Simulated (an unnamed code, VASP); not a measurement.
# AlAs: VASP beside the unnamed code

Aim: how closely do two programs agree when they are given the same cell, functional and k mesh? The cell is taken from a series of runs on this material, whose earlier steps may have relaxed, scaled, displaced or heated it; both programs get it as it stands.

Main program and level: unnamed code; plane waves, with VASP 6.6.1 beside it; PBE.

**1. The starting structure**

It takes space group R3m (No. 160, trigonal). The conventional cell has a = 4.010 Å, b = 4.010 Å, c = 9.971 Å, α = 90.00°, β = 90.00°, γ = 120.00°. Nearest to Al lie 4 As at 2.46 to 2.48 Å. Nearest to As lie 4 Al at 2.46 to 2.48 Å. Farther neighbours are not listed.

**2. VASP: zone-centre phonons, PBE**

Second derivatives magnify differences that forces hide, and they need a tight electronic threshold.

Lines of VASP's logs that name or quote its potential files are left out.

File INCAR:

```
SYSTEM = AlAs
PREC = Accurate
ENCUT = 500
EDIFF = 1E-08
NELM = 120
ISMEAR = 0
SIGMA = 0.01
LREAL = .FALSE.
ALGO = Normal
GGA = PE
NBANDS = 10
LORBIT = 11
LWAVE = .FALSE.
LCHARG = .FALSE.
ISIF = 2
IBRION = 8
LEPSILON = .TRUE.
LASPH = .TRUE.
GGA_COMPAT = .FALSE.
EFERMI = MIDGAP
KPAR = 2
```

File POSCAR:

```
AlAs
1.0
    0.0286367121      2.8640158001      2.8640158001
    2.8640158001      0.0286367121      2.8640158001
    2.8640158001      2.8640158001      0.0286367121
Al As
1 1
Direct
    0.9992781696      0.9992781696      0.9992781696
    0.7507218304      0.7507218304      0.7507218304
```

File KPOINTS:

```
Automatic mesh
0
Gamma
12 12 12
0 0 0
```

The projector-augmented-wave data sets are Al and As (PBE family, release 64).

Run with:

```bash
> mpirun -np 2 vasp_std
```

Numbers of over 12 decimals in the logs are rounded to 6 here.

Log:

```text
[banner, memory and clock lines left out]
running    2 mpi-ranks, on    1 nodes
 distrk:  each k-point on    1 cores,    2 groups
 distr:  one band on    1 cores,    1 groups

 POSCAR found type information on POSCAR AlAs
 POSCAR found :  2 types and       2 ions
 LDA part: xc-table for (Slater+PW92), standard interpolation
 POSCAR, INCAR and KPOINTS ok, starting setup
 FFT: planning ... GRIDC
 FFT: planning ... GRID_SOFT
 FFT: planning ... GRID
 WAVECAR not read
 entering main loop
       N       E                     dE             d eps       ncg     rms          rms(c)
DAV:   1     0.132089953186E+02    0.13209E+02   -0.29195E+03  3828   0.577E+02
DAV:   2    -0.871144675583E+01   -0.21920E+02   -0.20863E+02  4928   0.877E+01
DAV:   3    -0.959575312968E+01   -0.88431E+00   -0.88293E+00  4700   0.184E+01
DAV:   4    -0.960227910439E+01   -0.65260E-02   -0.65255E-02  4458   0.184E+00
DAV:   5    -0.960239129412E+01   -0.11219E-03   -0.11219E-03  4522   0.235E-01    0.316E+00
DAV:   6    -0.941510092295E+01    0.18729E+00   -0.35389E-01  4046   0.230E+00    0.183E+00
DAV:   7    -0.938343633121E+01    0.31665E-01   -0.16820E-01  4444   0.173E+00    0.673E-01
DAV:   8    -0.938399561603E+01   -0.55928E-03   -0.11343E-02  4038   0.534E-01    0.108E-01
DAV:   9    -0.938412305783E+01   -0.12744E-03   -0.40680E-04  4532   0.126E-01    0.630E-02
DAV:  10    -0.938426060983E+01   -0.13755E-03   -0.20405E-04  4186   0.822E-02    0.867E-03
DAV:  11    -0.938426225305E+01   -0.16432E-05   -0.22994E-05  4650   0.205E-02    0.688E-03
DAV:  12    -0.938426221703E+01    0.36015E-07   -0.15530E-06  4178   0.721E-03    0.266E-03
DAV:  13    -0.938426232570E+01   -0.10867E-06   -0.53342E-07  4284   0.339E-03    0.151E-03
DAV:  14    -0.938426233086E+01   -0.51540E-08   -0.25112E-08  4320   0.887E-04
   1 F= -.93842623E+01 E0= -.93842623E+01  d E =0.000000E+00
 Linear response reoptimize wavefunctions to high precision
DAV:   1    -0.938426233835E+01   -0.74955E-08   -0.31915E-09  4492   0.278E-04
DAV:   2    -0.938426233835E+01    0.24443E-11   -0.43917E-11  2102   0.497E-05
 Linear response G [H, r] |phi>, progress :
  Direction:   1
       N       E                     dE             d eps       ncg     rms
RMM:   1    -0.414524808619E+02   -0.41452E+02    0.61849E+01  9659   0.444E+01
RMM:   2    -0.331768531330E+02    0.82756E+01   -0.32939E+00  6231   0.112E+01
RMM:   3    -0.332007133649E+02   -0.23860E-01   -0.47627E-02  6338   0.158E+00
RMM:   4    -0.332028255904E+02   -0.21122E-02    0.11197E-03  6717   0.272E-01
RMM:   5    -0.332031066566E+02   -0.28107E-03   -0.36082E-06  6663   0.560E-02
RMM:   6    -0.332031121696E+02   -0.55130E-05    0.17336E-05  6920   0.130E-02
RMM:   7    -0.332031143923E+02   -0.22227E-05   -0.18274E-06  6902   0.320E-03
RMM:   8    -0.332031142222E+02    0.17008E-06   -0.76251E-06  7116   0.874E-04
RMM:   9    -0.332031144637E+02   -0.24151E-06   -0.13453E-05  6736   0.291E-04
RMM:  10    -0.332031144501E+02    0.13618E-07    0.64439E-06  5285   0.142E-04
RMM:  11    -0.332031144783E+02   -0.28212E-07    0.80912E-06  3902   0.111E-04
RMM:  12    -0.332031144920E+02   -0.13758E-07    0.62367E-06  3253   0.109E-04
RMM:  13    -0.332031144871E+02    0.49162E-08   -0.77879E-07  2592   0.109E-04
RMM:  14    -0.332031144797E+02    0.74293E-08   -0.11376E-06  2247   0.108E-04
 Linear response G [H, r] |phi>, progress :
  Direction:   2
       N       E                     dE             d eps       ncg     rms
RMM:   1    -0.467331477174E+02   -0.46733E+02   -0.16992E+01  9747   0.434E+01
RMM:   2    -0.377311916454E+02    0.90020E+01   -0.25862E+00  6224   0.109E+01
RMM:   3    -0.377813931088E+02   -0.50201E-01    0.10925E-02  6404   0.151E+00
RMM:   4    -0.377877309637E+02   -0.63379E-02    0.37673E-03  6821   0.261E-01
RMM:   5    -0.377882502911E+02   -0.51933E-03    0.65312E-05  6742   0.540E-02
RMM:   6    -0.377882586530E+02   -0.83618E-05    0.48833E-05  7020   0.122E-02
RMM:   7    -0.377882631240E+02   -0.44711E-05    0.81792E-06  6952   0.296E-03
RMM:   8    -0.377882629890E+02    0.13499E-06    0.12630E-05  7285   0.795E-04
RMM:   9    -0.377882640876E+02   -0.10985E-05    0.75865E-06  6842   0.272E-04
RMM:  10    -0.377882639869E+02    0.10063E-06    0.20219E-06  5143   0.142E-04
RMM:  11    -0.377882639736E+02    0.13349E-07   -0.60632E-07  3918   0.118E-04
RMM:  12    -0.377882639564E+02    0.17175E-07    0.93653E-07  3279   0.116E-04
RMM:  13    -0.377882639476E+02    0.88379E-08   -0.21556E-06  2582   0.116E-04
RMM:  14    -0.377882639385E+02    0.90417E-08   -0.53971E-07  2303   0.115E-04
 Linear response G [H, r] |phi>, progress :
  Direction:   3
       N       E                     dE             d eps       ncg     rms
RMM:   1    -0.286548198613E+02   -0.28655E+02    0.16230E+02  9495   0.426E+01
RMM:   2    -0.256336428125E+02    0.30212E+01   -0.27468E+00  6244   0.102E+01
RMM:   3    -0.256587214451E+02   -0.25079E-01   -0.18895E-02  6301   0.147E+00
[...]
RMM:  10    -0.256635301990E+02    0.27332E-06   -0.30907E-06  5581   0.146E-04
RMM:  11    -0.256635301861E+02    0.12892E-07   -0.50924E-07  4222   0.112E-04
RMM:  12    -0.256635301780E+02    0.81689E-08   -0.27847E-06  3292   0.109E-04
RMM:  13    -0.256635301757E+02    0.22938E-08   -0.41533E-07  2624   0.109E-04
[...]
RMM:   5    -0.119839734885E+01   -0.24189E-01   -0.14205E-03 15739   0.237E-01    0.259E-02
RMM:   6    -0.119913231948E+01   -0.73497E-03   -0.49903E-05 16452   0.365E-02    0.158E-02
RMM:   7    -0.120035843335E+01   -0.12261E-02   -0.24929E-05 15666   0.290E-02    0.178E-03
RMM:   8    -0.120040051589E+01   -0.42083E-04   -0.11650E-06 16890   0.392E-03    0.618E-04
RMM:   9    -0.120039568513E+01    0.48308E-05   -0.10122E-07 16352   0.162E-03    0.215E-04
RMM:  10    -0.120039976548E+01   -0.40804E-05    0.23648E-08 16719   0.543E-04    0.440E-05
RMM:  11    -0.120039732474E+01    0.24407E-05    0.40948E-08 15531   0.924E-05    0.226E-05
RMM:  12    -0.120039738479E+01   -0.60056E-07    0.11435E-07 10649   0.462E-05    0.329E-06
 change of polarisation eV/A/(eV/A) component  1 :     2.168     0.423    -0.400
 dielectric tensor                  component  1 :     9.475     1.655    -1.563
 Linear response to external field, progress :
  Direction:   2
       N       E                     dE             d eps       ncg     rms          rms(c)
RMM:   1    -0.112647072453E+01   -0.11265E+01   -0.47477E+00 21978   0.323E+00
RMM:   2    -0.115498696499E+01   -0.28516E-01   -0.12155E-02 15596   0.573E-01    0.147E+00
RMM:   3    -0.111696222403E+01    0.38025E-01   -0.33939E-02 15617   0.846E-01    0.835E-01
RMM:   4    -0.117420875366E+01   -0.57247E-01   -0.37670E-02 15677   0.952E-01    0.169E-01
RMM:   5    -0.119839893674E+01   -0.24190E-01   -0.14200E-03 15745   0.237E-01    0.259E-02
RMM:   6    -0.119913252618E+01   -0.73359E-03   -0.49767E-05 16452   0.365E-02    0.158E-02
RMM:   7    -0.120035908790E+01   -0.12266E-02   -0.24824E-05 15680   0.290E-02    0.178E-03
RMM:   8    -0.120040064200E+01   -0.41554E-04   -0.11588E-06 16912   0.392E-03    0.616E-04
RMM:   9    -0.120039587573E+01    0.47663E-05   -0.10520E-07 16331   0.162E-03    0.213E-04
RMM:  10    -0.120039992992E+01   -0.40542E-05   -0.60717E-09 16778   0.539E-04    0.446E-05
RMM:  11    -0.120039752294E+01    0.24070E-05   -0.25780E-08 15471   0.926E-05    0.229E-05
RMM:  12    -0.120039756826E+01   -0.45311E-07   -0.94310E-08 10670   0.460E-05    0.332E-06
 change of polarisation eV/A/(eV/A) component  2 :     0.244     2.168    -0.221
 dielectric tensor                  component  2 :     0.954     9.475    -0.864
 Linear response to external field, progress :
  Direction:   3
       N       E                     dE             d eps       ncg     rms          rms(c)
RMM:   1    -0.112737898398E+01   -0.11274E+01   -0.47568E+00 21939   0.322E+00
RMM:   2    -0.115498823431E+01   -0.27609E-01   -0.12087E-02 15586   0.572E-01    0.147E+00
RMM:   3    -0.111696339680E+01    0.38025E-01   -0.33910E-02 15610   0.846E-01    0.835E-01
RMM:   4    -0.117421208275E+01   -0.57249E-01   -0.37662E-02 15672   0.952E-01    0.169E-01
RMM:   5    -0.119839648590E+01   -0.24184E-01   -0.14201E-03 15732   0.237E-01    0.259E-02
RMM:   6    -0.119913322650E+01   -0.73674E-03   -0.50496E-05 16444   0.366E-02    0.158E-02
RMM:   7    -0.120035869622E+01   -0.12255E-02   -0.24783E-05 15673   0.290E-02    0.178E-03
RMM:   8    -0.120040079665E+01   -0.42100E-04   -0.11970E-06 16892   0.392E-03    0.618E-04
RMM:   9    -0.120039595536E+01    0.48413E-05   -0.10272E-07 16342   0.162E-03    0.214E-04
RMM:  10    -0.120040002371E+01   -0.40683E-05   -0.10907E-08 16746   0.543E-04    0.440E-05
RMM:  11    -0.120039759127E+01    0.24324E-05    0.47748E-08 15464   0.924E-05    0.227E-05
RMM:  12    -0.120039764887E+01   -0.57596E-07   -0.85931E-09 10665   0.461E-05    0.330E-06
 change of polarisation eV/A/(eV/A) component  3 :     0.422    -0.399     2.168
 dielectric tensor                  component  3 :     1.651    -1.559     9.475
 Linear response DOF=           2
 Linear response progress:
  Degree of freedom:   1/  2
       N       E                     dE             d eps       ncg     rms          rms(c)
RMM:   1    -0.708176214102E-02   -0.70818E-02    0.11166E-03 23307   0.542E-01
RMM:   2    -0.594525936097E-02    0.11365E-02   -0.47544E-04 14755   0.139E-01    0.460E-02
RMM:   3    -0.588263057642E-02    0.62629E-04   -0.19681E-05 15663   0.313E-02    0.291E-02
RMM:   4    -0.582549985775E-02    0.57131E-04   -0.68945E-06 14927   0.307E-02    0.222E-03
RMM:   5    -0.581593537278E-02    0.95645E-05    0.65539E-07 16145   0.398E-03    0.996E-04
RMM:   6    -0.581038033897E-02    0.55550E-05    0.26375E-07 15792   0.169E-03    0.358E-04
RMM:   7    -0.580982149637E-02    0.55884E-06    0.43402E-08 16106   0.514E-04    0.113E-04
RMM:   8    -0.580971000517E-02    0.11149E-06    0.11339E-08 16226   0.162E-04    0.305E-05
RMM:   9    -0.580969676089E-02    0.13244E-07    0.47010E-09 16482   0.482E-05    0.768E-06
RMM:  10    -0.580968341850E-02    0.13342E-07    0.14435E-09 16737   0.145E-05    0.192E-06
RMM:  11    -0.580968797127E-02   -0.45528E-08   -0.10642E-09 17472   0.508E-06    0.102E-06
 first order change of Fermi-energy  -0.83172E+00
 force on displaced ion       1 direction 1 :  -9.079   0.061   0.061
 Born effective charge ion    1 direction 1 :   2.133   0.019   0.019
 Linear response progress:
  Degree of freedom:   2/  2
       N       E                     dE             d eps       ncg     rms          rms(c)
RMM:   1    -0.446990129214E-01   -0.44699E-01    0.87214E-02 21920   0.116E+00
RMM:   2    -0.448253658473E-01   -0.12635E-03   -0.80099E-04 15176   0.194E-01    0.845E-02
RMM:   3    -0.450359942592E-01   -0.21063E-03   -0.47630E-05 15698   0.409E-02    0.491E-02
RMM:   4    -0.454962260151E-01   -0.46023E-03   -0.43839E-05 15432   0.386E-02    0.623E-03
RMM:   5    -0.454944534278E-01    0.17726E-05   -0.32986E-07 16150   0.773E-03    0.223E-03
RMM:   6    -0.454875535654E-01    0.68999E-05    0.31280E-08 16672   0.109E-03    0.132E-03
RMM:   7    -0.454838410665E-01    0.37125E-05    0.48058E-08 15965   0.878E-04    0.108E-04
RMM:   8    -0.454838631432E-01   -0.22077E-07    0.25617E-08 16740   0.184E-04    0.551E-05
RMM:   9    -0.454839790901E-01   -0.11595E-06    0.13125E-08 16495   0.655E-05    0.189E-05
RMM:  10    -0.454840425711E-01   -0.63481E-07    0.20516E-08 17058   0.211E-05    0.445E-06
RMM:  11    -0.454840507388E-01   -0.81678E-08    0.17056E-08 17362   0.720E-06    0.267E-06
 first order change of Fermi-energy   0.83206E+00
 force on displaced ion       2 direction 1 :  -9.078   0.061   0.061
 Born effective charge ion    2 direction 1 :  -2.139  -0.018  -0.018
 Born effective charges drift removed
 Linear response finished
```

OUTCAR, selected parts (step 2):

```text
ion  position               nearest neighbor table
   1  0.999  0.999  0.999-   2 2.46   2 2.46   2 2.46   2 2.48
   2  0.751  0.751  0.751-   1 2.46   1 2.46   1 2.46   1 2.48

  LATTYP: Found a trigonal (rhomboedric) cell.
 ALAT       =     4.0504312200
 COS(alpha) =     0.5099733043

 Subroutine GETGRP returns: Found  6 space group operations
 (whereof  6 operations were pure point group operations)

The static configuration has the point symmetry C_3v.

 Found    189 irreducible k-points:

   k-points           NKPTS =    189   k-points in BZ     NKDIM =    189   number of bands    NBANDS=     10

   dimension x,y,z NGX =    30 NGY =   30 NGZ =   30
   dimension x,y,z NGXF=    60 NGYF=   60 NGZF=   60

   ENCUT  =  500.0 eV  36.75 Ry    6.06 a.u.   7.38  7.38  7.38*2*pi/ulx,y,z

   NELECT =       8.0000    total number of electrons

 k-points in reciprocal lattice and weights: Automatic mesh
   0.00000000  0.00000000  0.00000000       0.001
   0.08333333  0.00000000  0.00000000       0.003
   0.16666667  0.00000000  0.00000000       0.003
   0.25000000  0.00000000 -0.00000000       0.003
   0.33333333  0.00000000 -0.00000000       0.003
   0.41666667  0.00000000  0.00000000       0.003
   0.50000000  0.00000000 -0.00000000       0.002
   0.08333333  0.08333333  0.00000000       0.003
   0.16666667  0.08333333  0.00000000       0.007
[...]
-0.41666667  0.50000000  0.41666667       0.003
   0.50000000  0.50000000  0.50000000       0.001

 average (electrostatic) potential at core
       1 -76.3827       2 -49.7502

  Total        0.3556701      0.3556701      0.3556701     -0.1524699     -0.1524699     -0.1524699
  in kB       12.3130162     12.3130162     12.3130162     -5.2783861     -5.2783861     -5.2783861
  external PRESSURE =      12.3130162 kB  Pullay stress =       0.0000000 kB

  energy-cutoff  :      500.00
  volume of cell :       46.28
      direct lattice vectors                 reciprocal lattice vectors
     0.028636712  2.864015800  2.864015800    -0.177220488  0.175466038  0.175466038
     2.864015800  0.028636712  2.864015800     0.175466038 -0.177220488  0.175466038
     2.864015800  2.864015800  0.028636712     0.175466038  0.175466038 -0.177220488

 POSITION                                       TOTAL-FORCE (eV/Angst)
 -----------------------------------------------------------------------------------
      5.75251      5.75251      5.75251        -0.000533     -0.000533     -0.000533
      4.32166      4.32166      4.32166         0.000533      0.000533      0.000533
 -----------------------------------------------------------------------------------
    total drift:                                0.000015      0.000015      0.000015

 MACROSCOPIC STATIC DIELECTRIC TENSOR (including local field effects in DFT)
 ------------------------------------------------------
           9.475101     0.045493     0.045493
           0.045493     9.475101     0.045493
           0.045493     0.045493     9.475101
 ------------------------------------------------------

 PIEZOELECTRIC TENSOR (including local field effects)  for field in x, y, z        (C/m^2)
          XX          YY          ZZ          XY          YZ          ZX
  --------------------------------------------------------------------------------
  x    -0.01062     0.01341     0.01341     0.00471     0.66746     0.00471
  y     0.01341    -0.01062     0.01341     0.00471     0.00471     0.66746
  z     0.01341     0.01341    -0.01062     0.66746     0.00471     0.00471

 BORN EFFECTIVE CHARGES (including local field effects) (in |e|, cummulative output)
 ---------------------------------------------------------------------------------
 ion    1
    1     2.13615     0.01883     0.01883
    2     0.01883     2.13615     0.01883
    3     0.01883     0.01883     2.13615
 ion    2
    1    -2.13615    -0.01883    -0.01883
    2    -0.01883    -2.13615    -0.01883
    3    -0.01883    -0.01883    -2.13615

 Eigenvectors and eigenvalues of the dynamical matrix
 ----------------------------------------------------

   1 f  =   10.611345 THz    66.673046 2PiTHz  353.956367 cm-1    43.884977 meV
             X         Y         Z           dx          dy          dz
      5.752513  5.752513  5.752513    -0.177556   -0.497728    0.675284
      4.321657  4.321657  4.321657     0.106541    0.298657   -0.405198

   2 f  =   10.611345 THz    66.673046 2PiTHz  353.956367 cm-1    43.884977 meV
             X         Y         Z           dx          dy          dz
      5.752513  5.752513  5.752513     0.677239   -0.492387   -0.184852
      4.321657  4.321657  4.321657    -0.406371    0.295452    0.110919

   3 f  =   10.505155 THz    66.005837 2PiTHz  350.414257 cm-1    43.445811 meV
             X         Y         Z           dx          dy          dz
      5.752513  5.752513  5.752513    -0.495062   -0.495062   -0.495062
      4.321657  4.321657  4.321657     0.297063    0.297063    0.297063

   4 f/i=    0.000373 THz     0.002342 2PiTHz    0.012433 cm-1     0.001542 meV
             X         Y         Z           dx          dy          dz
      5.752513  5.752513  5.752513    -0.297063   -0.297063   -0.297063
      4.321657  4.321657  4.321657    -0.495062   -0.495062   -0.495062

   5 f/i=    0.000468 THz     0.002941 2PiTHz    0.015615 cm-1     0.001936 meV
             X         Y         Z           dx          dy          dz
      5.752513  5.752513  5.752513    -0.419985    0.218703    0.201282
      4.321657  4.321657  4.321657    -0.699927    0.364480    0.335446

   6 f/i=    0.000468 THz     0.002941 2PiTHz    0.015615 cm-1     0.001936 meV
             X         Y         Z           dx          dy          dz
      5.752513  5.752513  5.752513     0.010058    0.358688   -0.368747
      4.321657  4.321657  4.321657     0.016763    0.597773   -0.614536

 MACROSCOPIC STATIC DIELECTRIC TENSOR IONIC CONTRIBUTION
 ------------------------------------------------------
           1.966242     0.048261     0.048261
           0.048261     1.966242     0.048261
           0.048261     0.048261     1.966242
 ------------------------------------------------------

 ELASTIC MODULI CONTR FROM IONIC RELAXATION (kBar)
 Direction    XX          YY          ZZ          XY          YZ          ZX
 --------------------------------------------------------------------------------
 XX          -0.6350     -0.5276     -0.5276      4.3049      9.3393      4.5029
 YY          -0.5276     -0.6350     -0.5276      4.5029      4.3049      9.3393
 ZZ          -0.5276     -0.5276     -0.6350      9.3393      4.5029      4.3049
 XY           4.3049      4.5029      9.3393   -216.3820     10.7705     10.7705
 YZ           9.3393      4.3049      4.5029     10.7705   -216.3820     10.7705
 ZX           4.5029      9.3393      4.3049     10.7705     10.7705   -216.3820
 --------------------------------------------------------------------------------

 PIEZOELECTRIC TENSOR IONIC CONTR  for field in x, y, z        (C/m^2)
          XX          YY          ZZ          XY          YZ          ZX
  --------------------------------------------------------------------------------
  x     0.02752     0.01402     0.01402     0.02051    -0.61265    -0.00439
  y     0.01402     0.02752     0.01402    -0.00439     0.02051    -0.61265
  z     0.01402     0.01402     0.02752    -0.61265    -0.00439     0.02051
```

(Part 1 of 2 ends here.)

[Lines on the potential files, build, host, timing and source positions are cut from VASP's logs without a mark.]

[Logs are printed without paths, hosts, clocks, repeated set-up lines and the standing remarks that a program may print on its own settings, such as how far it seeks lower states.]

[Hosts, paths, dates, database ids (printed as entryN), source tags and the programs' standing remarks are cut or masked in the printed files.]

[VASP runs that did not converge can be left out without a line of their own.]
